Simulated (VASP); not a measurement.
# Li15Pt8 (a cell with a defect) in VASP: a series of runs

One crystal, Li15Pt8 (a cell with a defect), is run at these levels: PBE; tasks: single point.

Everything below comes from runs of VASP 6.6.1. Logs are shortened: lines on timing, memory, paths and dates and some standing lists are left out, and cuts for length are marked.

## Step 1: The crystal as given

The cell holds a defect, 23 atoms: a = 8.396 Å, b = 8.396 Å, c = 5.307 Å, α = 90.00°, β = 90.00°, γ = 120.00°.

## Step 2: Single point, PBE

The input, INCAR:

```
SYSTEM = Li15Pt8
ALGO = Fast
EDIFF = 1E-7
ENCUT = 520
GGA = PE
ISIF = 2
ISMEAR = 0
LASPH = .TRUE.
LCHARG = .TRUE.
LELF = .TRUE.
LREAL = Auto
LVHAR = .TRUE.
LWAVE = .FALSE.
NBANDS = 80
NELM = 100
PREC = Accurate
SIGMA = 0.1
```

The input, KPOINTS:

```
k-points
0
G
  2 2 3
  0 0 0
```

The input, POSCAR:

```
Li15Pt8
1.0
    8.3959460000      0.0000005800      0.0000000000
   -4.1979735000      7.2711097100      0.0000000000
    0.0000000000      0.0000000000      5.3074380000
Li Pt
15 8
Direct
    0.2945321835      0.2046178491      0.2498060269
    0.1662816422      0.3328610075      0.7498908136
    0.3358886684      0.1632435560      0.7497858666
    0.1833479091      0.8414064892      0.2499563820
    0.2945838623      0.5894573181      0.2498977850
    0.1655272572      0.8324785549      0.7499658027
    0.3358862591      0.6720749652      0.7498932630
    0.6577480156      0.3157496875      0.2499880357
    0.9099075875      0.2046744626      0.2498657544
    0.6666537643      0.3336121596      0.7499933113
    0.8270428847      0.1632371904      0.7498497392
    0.6577696752      0.8414423468      0.2498829002
    0.8329303029      0.6661747257      0.2498201580
    0.6666478221      0.8324738389      0.7498879874
    0.8329413014      0.6661860032      0.7498065922
   -0.0056770785     -0.0110530579     -0.0011272859
   -0.0056688382     -0.0110553959      0.5008094301
   -0.0056685339      0.5048219804     -0.0010611523
   -0.0056671809      0.5048137285      0.5008700997
    0.4995863596     -0.0004849727      0.0007709935
    0.4995924188     -0.0005012013      0.4990788399
    0.5101891945      0.5048207014     -0.0010999657
    0.5101854098      0.5048059857      0.5008292136
```

Potentials or basis: VASP PAW PBE potentials, release 64 (Li_sv, Pt).

On the command line:

```
$ cat potpaw_PBE.64/Li_sv/POTCAR potpaw_PBE.64/Pt/POTCAR > POTCAR
$ mpirun -np 1 vasp_std > vasp.out
```

OUTCAR:

```text
SYSTEM = Li15Pt8
   EDIFF = 1E-7
   ENCUT = 520
   GGA = PE
   ISIF = 2
   ISMEAR = 0
   LASPH = .TRUE.
   LREAL = Auto
   NELM = 100
   PREC = Accurate

 ion  position               nearest neighbor table
   1  0.295  0.205  0.250-  22 2.62  16 2.62  23 2.62  17 2.62
   2  0.166  0.333  0.750-   7 2.47   3 2.47  11 2.47  16 2.83  19 2.83  22 2.83  23 2.83  18 2.83
                            17 2.83
   3  0.336  0.163  0.750-  10 2.41   6 2.41   2 2.47  21 2.73  20 2.73  23 2.81  17 2.81  16 2.81
                            22 2.81
   4  0.183  0.841  0.250-  13 2.55  21 2.65  20 2.65  17 2.79  19 2.79  18 2.79  16 2.79
   5  0.295  0.589  0.250-  23 2.62  18 2.62  19 2.62  22 2.62
   6  0.166  0.832  0.750-   7 2.41   3 2.41  15 2.42  16 2.72  18 2.73  19 2.73  17 2.73  20 2.77
                            21 2.77
   7  0.336  0.672  0.750-  14 2.41   6 2.41   2 2.47  21 2.73  20 2.73  22 2.81  19 2.81  18 2.81
                            23 2.81
   8  0.658  0.316  0.250-  13 2.55  21 2.65  20 2.65  19 2.79  23 2.79  18 2.79  22 2.79
   9  0.910  0.205  0.250-  18 2.62  17 2.62  19 2.62  16 2.62
  10  0.667  0.334  0.750-  11 2.41   3 2.41  15 2.42  22 2.72  18 2.73  23 2.73  19 2.73  20 2.77
                            21 2.77
  11  0.827  0.163  0.750-  14 2.41  10 2.41   2 2.47  21 2.73  20 2.73  19 2.81  16 2.81  17 2.81
                            18 2.81
[... 9 lines left out ...]
  17  0.994  0.989  0.501-   9 2.62   1 2.62  16 2.64  16 2.66  15 2.69  13 2.70  14 2.73   6 2.73
                             4 2.79  12 2.79   3 2.81  11 2.81   2 2.83
  18  0.994  0.505  0.999-   9 2.62   5 2.62  19 2.64  19 2.66  15 2.69  13 2.70   6 2.73  10 2.73
                             4 2.79   8 2.79   7 2.81  11 2.81   2 2.83
  19  0.994  0.505  0.501-   9 2.62   5 2.62  18 2.64  18 2.66  15 2.69  13 2.70   6 2.73  10 2.73
                             8 2.79   4 2.79   7 2.81  11 2.81   2 2.83
  20  0.500  1.000  0.001-  21 2.64  12 2.65   4 2.65   8 2.65  21 2.66   7 2.73   3 2.73  11 2.73
                             6 2.77  10 2.77  14 2.77
  21  0.500  0.999  0.499-  20 2.64   8 2.65   4 2.65  12 2.65  20 2.66   3 2.73   7 2.73  11 2.73
                            14 2.77   6 2.77  10 2.77
  22  0.510  0.505  0.999-   1 2.62   5 2.62  23 2.64  23 2.66  15 2.69  13 2.70  10 2.72  14 2.73
                            12 2.79   8 2.79   7 2.81   3 2.81   2 2.83
  23  0.510  0.505  0.501-   5 2.62   1 2.62  22 2.64  22 2.66  15 2.69  13 2.70  14 2.73  10 2.73
                             8 2.79  12 2.79   3 2.81   7 2.81   2 2.83

  LATTYP: Found a hexagonal cell.
 ALAT       =     8.3959460000
 C/A-ratio  =     0.6321429414

  Lattice vectors:

 A1 = (   8.3959460000,   0.0000005800,   0.0000000000)
 A2 = (  -4.1979735000,   7.2711097100,   0.0000000000)
 A3 = (   0.0000000000,   0.0000000000,   5.3074380000)

Analysis of symmetry for initial positions (statically):
=====================================================================
[... 164 lines left out ...]
   ISMEAR =     0;   SIGMA  =   0.10  broadening in eV -4-tet -1-fermi 0-gaus
   EFERMI_NEDOS =   21; number of points for ismear=-14 and -15
   IALGO  =     68    algorithm
   IMIX   =      4    mixing-type and parameters
     AMIX     =   0.40;   BMIX     =  1.00
     AMIX_MAG =   1.60;   BMIX_MAG =  1.00
  volume/ion in A,a.u.               =      14.09        95.07
  Fermi-wavevector in a.u.,A,eV,Ry     =   1.191772  2.252122 19.324624  1.420320
  Thomas-Fermi vector in A             =   2.327826
   LORBIT       =      0    0 simple, 1 ext, 2 COOP (PROOUT), +10 PAW based schemes
   GGA     = PE    functional components
   LHFCALC =     F    Hartree Fock is set to
   AEXX    =    0.0000 exact exchange contribution
   IVDW    =     0    specifies the selected vdW correction
   LEPSILON=     F    determine dielectric tensor
   LRPA    =     F    only Hartree local field effects (RPA)
 non-spin polarized calculation
 RMM-DIIS sequential band-by-band and
 Gauss-broadening in eV      SIGMA  =   0.10
  energy-cutoff  :      520.00
  volume of cell :      324.01
 maximum number of plane-waves:      8744
 NGX is ok and might be reduce to    64
   NGX = 31   NGY = 31   NGZ = 19

 number of electron     124.9999933 magnetization

 Free energy of the ion-electron system (eV)
  ---------------------------------------------------
  ext. energy  EPLUGINS =         0.00000000
  ---------------------------------------------------
  free energy    TOTEN  =       -90.32815551 eV

  energy without entropy =      -90.31034438  energy(sigma->0) =      -90.31924994

 E-fermi :   4.6946     XC(G=0): -10.0685

 val. band max:        4.4742981980   @ k =   0.0000   0.0000   0.0000
 cond. band min:       4.7565541223   @ k =   0.0000   0.0000   0.3333
 fundamental gap:      0.2822559244
 Fermi energy:         4.6945658300

 k-point     1 :       0.0000    0.0000    0.0000
  band No.  band energies     occupation
      1     -40.9895      2.00000
      2     -40.9073      2.00000
      3     -40.9065      2.00000
      4     -40.9063      2.00000
      5     -40.7916      2.00000
      6     -40.7913      2.00000
[... 605 lines left out ...]
     73       8.1235      0.00000
     74       8.1934      0.00000
 [bands above 74 left out]

------------------------ aborting loop because EDIFF is reached ----------------------------------------

  FORCE on cell =-STRESS in cart. coord.  units (eV):
  Direction    XX          YY          ZZ          XY          YZ          ZX
  --------------------------------------------------------------------------------------
  -------------------------------------------------------------------------------------
  Total       -1.0682105     -1.0671559      4.9194804      0.0033548      0.0008531      0.0001753
  in kB       -5.2821674     -5.2769524     24.3262149      0.0165892      0.0042186      0.0008666
  external PRESSURE =       4.5890317 kB  Pullay stress =       0.0000000 kB

 VOLUME and BASIS-vectors are now :
 -----------------------------------------------------------------------------
  energy-cutoff  :      520.00
  volume of cell :      324.01
      direct lattice vectors                 reciprocal lattice vectors
     8.395946000  0.000000580  0.000000000     0.119105097  0.068765300  0.000000000
    -4.197973500  7.271109710  0.000000000    -0.000000010  0.137530583  0.000000000
     0.000000000  0.000000000  5.307438000     0.000000000  0.000000000  0.188414825

 POSITION                                       TOTAL-FORCE (eV/Angst)
 -----------------------------------------------------------------------------------
      1.61390      1.48780      1.32583         0.003486     -0.002096      0.000501
     -0.00125      2.42027      3.98000        -0.000782     -0.000312     -0.000270
      2.13481      1.18696      3.97944        -0.001786      0.001936      0.000315
     -1.99282      6.11796      1.32663         0.003834      0.003273     -0.000139
     -0.00122      4.28601      1.32632         0.001362      0.002466     -0.000331
     -2.10496      6.05304      3.98040         0.001363      0.000975     -0.000261
[... 15 lines left out ...]
      2.16430      3.67061      5.30160         0.000473      0.000122     -0.000967
      2.16433      3.67050      2.65812         0.000216      0.000164      0.001535
 -----------------------------------------------------------------------------------
    total drift:                                0.003736      0.005200     -0.000076

  FREE ENERGIE OF THE ION-ELECTRON SYSTEM (eV)
  ---------------------------------------------------
  free  energy   TOTEN  =       -90.3281555082 eV

  energy  without entropy=      -90.3103443804  energy(sigma->0) =      -90.31924994
```

stdout:

```text
POSCAR found type information on POSCAR LiPt
 POSCAR found :  2 types and      23 ions
[... 15 lines left out ...]
 num prob  num prob  num prob  num prob  num prob  num prob  num prob  num prob  num prob  num prob  num prob  num prob  num prob  num prob  num prob  num prob  num prob  num prob  num prob  num prob  num prob  num prob  num prob  num prob  num prob  num prob  num prob  num prob  num prob  num prob  num prob  num prob  num prob  num prob  num prob  num prob  num prob  num prob  num prob  num prob  num prob  num prob  num prob  num prob RMM:  28    -0.903281388548E+02   -0.35134E-05   -0.37872E-05  1628   0.116E-02    0.170E-03
 num
```

Wall time 23 min (1 thread of Intel Xeon Platinum 8488C (Sapphire Rapids), shared host); peak memory 0.47 GiB.

What came out:

- Free energy: -90.3282 eV
- Largest force: 0.007 eV/Å
- Band gap on the k mesh: none (metal or under the smearing width)

Forces in eV/Å, atoms in the order of the input:
```
Li   0.003 -0.002  0.001
Li  -0.001  0.000  0.000
Li  -0.002  0.002  0.000
Li   0.004  0.003  0.000
Li   0.001  0.002  0.000
Li   0.001  0.001  0.000
Li   0.001 -0.003  0.001
Li   0.001 -0.006  0.000
Li  -0.004 -0.002 -0.001
Li   0.000  0.002  0.000
Li   0.001  0.001 -0.001
Li  -0.006  0.003  0.001
Li   0.000  0.000  0.000
Li  -0.001  0.002  0.001
Li   0.000 -0.001  0.000
Pt   0.000  0.000 -0.001
Pt   0.000  0.000  0.001
Pt   0.001  0.001 -0.002
Pt   0.000  0.000  0.000
Pt   0.000 -0.002 -0.002
Pt  -0.001 -0.002  0.002
Pt   0.000  0.000 -0.001
Pt   0.000  0.000  0.002
```

Caveat: the k mesh is coarse (spacing up to 0.43 Å⁻¹), so the values aren't converged; the cutoff is under 1.25 times the usual one of these potentials, so pressure, stress and relaxed cells hold a basis-set (Pulay) error. The run has no spin-orbit coupling, so splittings on Pt are missing.

## Step 3: Single point, PBE

The input, INCAR:

```
PREC     = Accurate       # precision mode
ENCUT    = 520            # plane-wave cutoff, eV
EDIFF    = 1E-6           # SCF threshold, eV
ISMEAR   = 0              # smearing method
SIGMA    = 0.1            # smearing width, eV
LREAL    = Auto         
LASPH    = True           # aspherical terms in the spheres
NELM     = 100            # most SCF steps
ALGO     = Fast           # electronic algorithm
ISIF     = 2              # what is computed and relaxed
LWAVE    = False          # write WAVECAR
LCHARG   = True           # write CHGCAR
GGA      = PE             # functional
LELF     = True           # ELF
LVHAR    = True         
NBANDS   = 80             # bands
```

The input, KPOINTS:

```
regular mesh
0
Gamma
  2 2 3
```

The input, POSCAR:

```
Li15Pt8
1.0
    8.3959460000      0.0000005800      0.0000000000
   -4.1979735000      7.2711097100      0.0000000000
    0.0000000000      0.0000000000      5.3074380000
Li Pt
15 8
Direct
    0.3031986998      0.2001889508      0.2498015050
    0.1679988965      0.3337330888      0.7498682038
    0.3356319711      0.1638059186      0.7497873739
    0.1802746361      0.8398826505      0.2499102203
    0.3032223686      0.6025275369      0.2498755520
    0.1664840966      0.8329729773      0.7499290618
    0.3356284484      0.6712854021      0.7498838423
    0.6647597062      0.3131862543      0.2499349027
    0.9392881136      0.2193811562      0.2498531306
    0.6657841273      0.3338345467      0.7499601503
    0.8263478573      0.1629057418      0.7498523770
    0.6647776944      0.8510472075      0.2498580294
    0.8300842267      0.6647727391      0.2498195928
    0.6657794470      0.8314126529      0.7498666965
    0.8324745401      0.6659692551      0.7498118678
   -0.0037155308     -0.0115330398     -0.0014980863
   -0.0037108034     -0.0115335899      0.5011830567
   -0.0037107843      0.5072910669     -0.0014581423
   -0.0037116697      0.5072876286      0.5012216817
    0.4956429547     -0.0024436830      0.0007042946
    0.4956473244     -0.0024575736      0.4990739411
    0.5106121009      0.5050459765     -0.0005281268
    0.5106140394      0.5050357993      0.5002341996
```

Potentials or basis: VASP PAW PBE potentials, release 64 (Li_sv, Pt).

On the command line:

```
$ cat potpaw_PBE.64/Li_sv/POTCAR potpaw_PBE.64/Pt/POTCAR > POTCAR
$ mpirun -np 1 vasp_std > vasp.out
```

OUTCAR:

```text
PREC = Accurate
   ENCUT = 520
   EDIFF = 1E-6
   ISMEAR = 0
   LREAL = Auto
   LASPH = True
   NELM = 100
   ISIF = 2
   GGA = PE

 ion  position               nearest neighbor table
   1  0.303  0.200  0.250-  22 2.63  23 2.63  16 2.65  17 2.65
   2  0.168  0.334  0.750-   7 2.45   3 2.45  11 2.48  22 2.82  23 2.82  16 2.84  19 2.84  18 2.84
                            17 2.84
   3  0.336  0.164  0.750-  10 2.40   6 2.41   2 2.45  21 2.72  20 2.72  17 2.80  16 2.80  23 2.81
                            22 2.81
   4  0.180  0.840  0.250-  13 2.55  21 2.65  20 2.65  17 2.77  19 2.77  16 2.77  18 2.77
   5  0.303  0.603  0.250-  23 2.63  22 2.63  18 2.65  19 2.65
   6  0.166  0.833  0.750-   7 2.41   3 2.41  15 2.43  16 2.71  18 2.71  19 2.71  17 2.71  20 2.74
[... 877 lines left out ...]
  external PRESSURE =       4.8708234 kB  Pullay stress =       0.0000000 kB

 VOLUME and BASIS-vectors are now :
 -----------------------------------------------------------------------------
  energy-cutoff  :      520.00
  volume of cell :      324.01
      direct lattice vectors                 reciprocal lattice vectors
     8.395946000  0.000000580  0.000000000     0.119105097  0.068765300  0.000000000
    -4.197973500  7.271109710  0.000000000    -0.000000010  0.137530583  0.000000000
     0.000000000  0.000000000  5.307438000     0.000000000  0.000000000  0.188414825

 POSITION                                       TOTAL-FORCE (eV/Angst)
 -----------------------------------------------------------------------------------
      1.70525      1.45560      1.32581        -0.015829     -0.011313      0.000625
      0.00951      2.42661      3.97988        -0.007719     -0.003788      0.000474
      2.13029      1.19105      3.97945         0.000533     -0.005035      0.000335
     -2.01223      6.10688      1.32638        -0.007660     -0.005189      0.000868
      0.01644      4.38104      1.32620        -0.014573     -0.009575      0.000139
     -2.09901      6.05664      3.98020         0.001152     -0.000312     -0.000596
[... 15 lines left out ...]
      2.16690      3.67224      5.30463        -0.014074     -0.007566     -0.011999
      2.16696      3.67217      2.65496        -0.014750     -0.006991      0.012248
 -----------------------------------------------------------------------------------
    total drift:                               -0.002273     -0.000987      0.003579

  FREE ENERGIE OF THE ION-ELECTRON SYSTEM (eV)
  ---------------------------------------------------
  free  energy   TOTEN  =       -90.3229668543 eV

  energy  without entropy=      -90.3051568204  energy(sigma->0) =      -90.31406184
```

OSZICAR:

```text
N       E                     dE             d eps       ncg     rms          rms(c)
DAV:   1     0.977569242966E+03    0.97757E+03   -0.53286E+04  1280   0.166E+03
DAV:   2     0.370574765390E+02   -0.94051E+03   -0.87958E+03  1344   0.418E+02
DAV:   3    -0.705085147464E+02   -0.10757E+03   -0.10160E+03  1832   0.103E+02
[... 28 lines left out ...]
RMM:  32    -0.903229633735E+02   -0.13641E-05   -0.16251E-05  1232   0.127E-02    0.153E-03
RMM:  33    -0.903229644575E+02   -0.10841E-05   -0.13343E-05  1193   0.124E-02    0.154E-03
RMM:  34    -0.903229654029E+02   -0.94539E-06   -0.12007E-05  1237   0.122E-02    0.160E-03
RMM:  35    -0.903229662370E+02   -0.83403E-06   -0.10703E-05  1214   0.119E-02    0.161E-03
RMM:  36    -0.903229668543E+02   -0.61728E-06   -0.84786E-06  1166   0.116E-02
   1 F= -.90322967E+02 E0= -.90314062E+02  d E =-.178100E-01
```

stdout:

```text
POSCAR found type information on POSCAR LiPt
 POSCAR found :  2 types and      23 ions
 scaLAPACK will be used
 LDA part: xc-table for (Slater+PW92), standard interpolation
 POSCAR, INCAR and KPOINTS ok, starting setup
 FFT: planning ... GRIDC
 FFT: planning ... GRID_SOFT
 FFT: planning ... GRID
 WAVECAR not read
 entering main loop
WARNING in EDDRMM: call to ZHEGV failed, returncode =   8  4     75
WARNING in EDDRMM: call to ZHEGV failed, returncode =   8  4     75
WARNING in EDDRMM: call to ZHEGV failed, returncode =   8  4     75
WARNING in EDDRMM: call to ZHEGV failed, returncode =   8  4     77
WARNING in EDDRMM: call to ZHEGV failed, returncode =   8  4     76
WARNING in EDDRMM: call to ZHEGV failed, returncode =   8  4     78
WARNING in EDDRMM: call to ZHEGV failed, returncode =   8  4     76
WARNING in EDDRMM: call to ZHEGV failed, returncode =   8  4     78
```

Wall time 14 min (1 thread of Intel Xeon Platinum 8488C (Sapphire Rapids), shared host); peak memory 0.46 GiB.

Results:

```yaml
Free_energy: -90.3230 eV
Largest_force: 0.032 eV/Å
Band_gap_on_the_k_mesh: none (metal or under the smearing width)
```

Forces in eV/Å, atoms in the order of the input:
```
Li  -0.016 -0.011  0.001
Li  -0.008 -0.004  0.000
Li   0.001 -0.005  0.000
Li  -0.008 -0.005  0.001
Li  -0.015 -0.010  0.000
Li   0.001  0.000 -0.001
Li  -0.006  0.006  0.000
Li   0.007  0.007  0.000
Li  -0.014 -0.006 -0.001
Li   0.007  0.007  0.000
Li   0.005  0.003 -0.001
Li   0.011  0.003 -0.001
Li   0.014  0.008  0.000
Li   0.009  0.005  0.000
Li   0.006  0.004  0.000
Pt  -0.014  0.021  0.019
Pt  -0.014  0.021 -0.017
Pt   0.012 -0.024  0.017
Pt   0.011 -0.023 -0.018
Pt   0.019  0.009 -0.007
Pt   0.019  0.009  0.007
Pt  -0.014 -0.008 -0.012
Pt  -0.015 -0.007  0.012
```

Levels at points of the mesh, in eV from the Fermi level:
```csv
k point,band 59,band 60,band 61,band 62,band 63,band 64,band 65,band 66
"(0.00, 0.00, 0.00)",-0.29,-0.27,-0.22,-0.22,0.92,1.03,1.05,1.10
"(0.50, 0.00, 0.00)",-0.29,-0.24,-0.23,0.75,0.79,1.11,1.20,1.28
"(0.00, 0.50, 0.00)",-0.27,-0.24,-0.22,0.74,0.77,1.05,1.21,1.26
"(0.50, 0.50, 0.00)",-0.27,-0.24,-0.22,0.74,0.77,1.05,1.21,1.26
```

Caveat: the k mesh is coarse (spacing up to 0.43 Å⁻¹), so the values aren't converged; the cutoff is under 1.25 times the usual one of these potentials, so pressure, stress and relaxed cells hold a basis-set (Pulay) error. Spin-orbit coupling is left out, which matters for the levels of Pt.
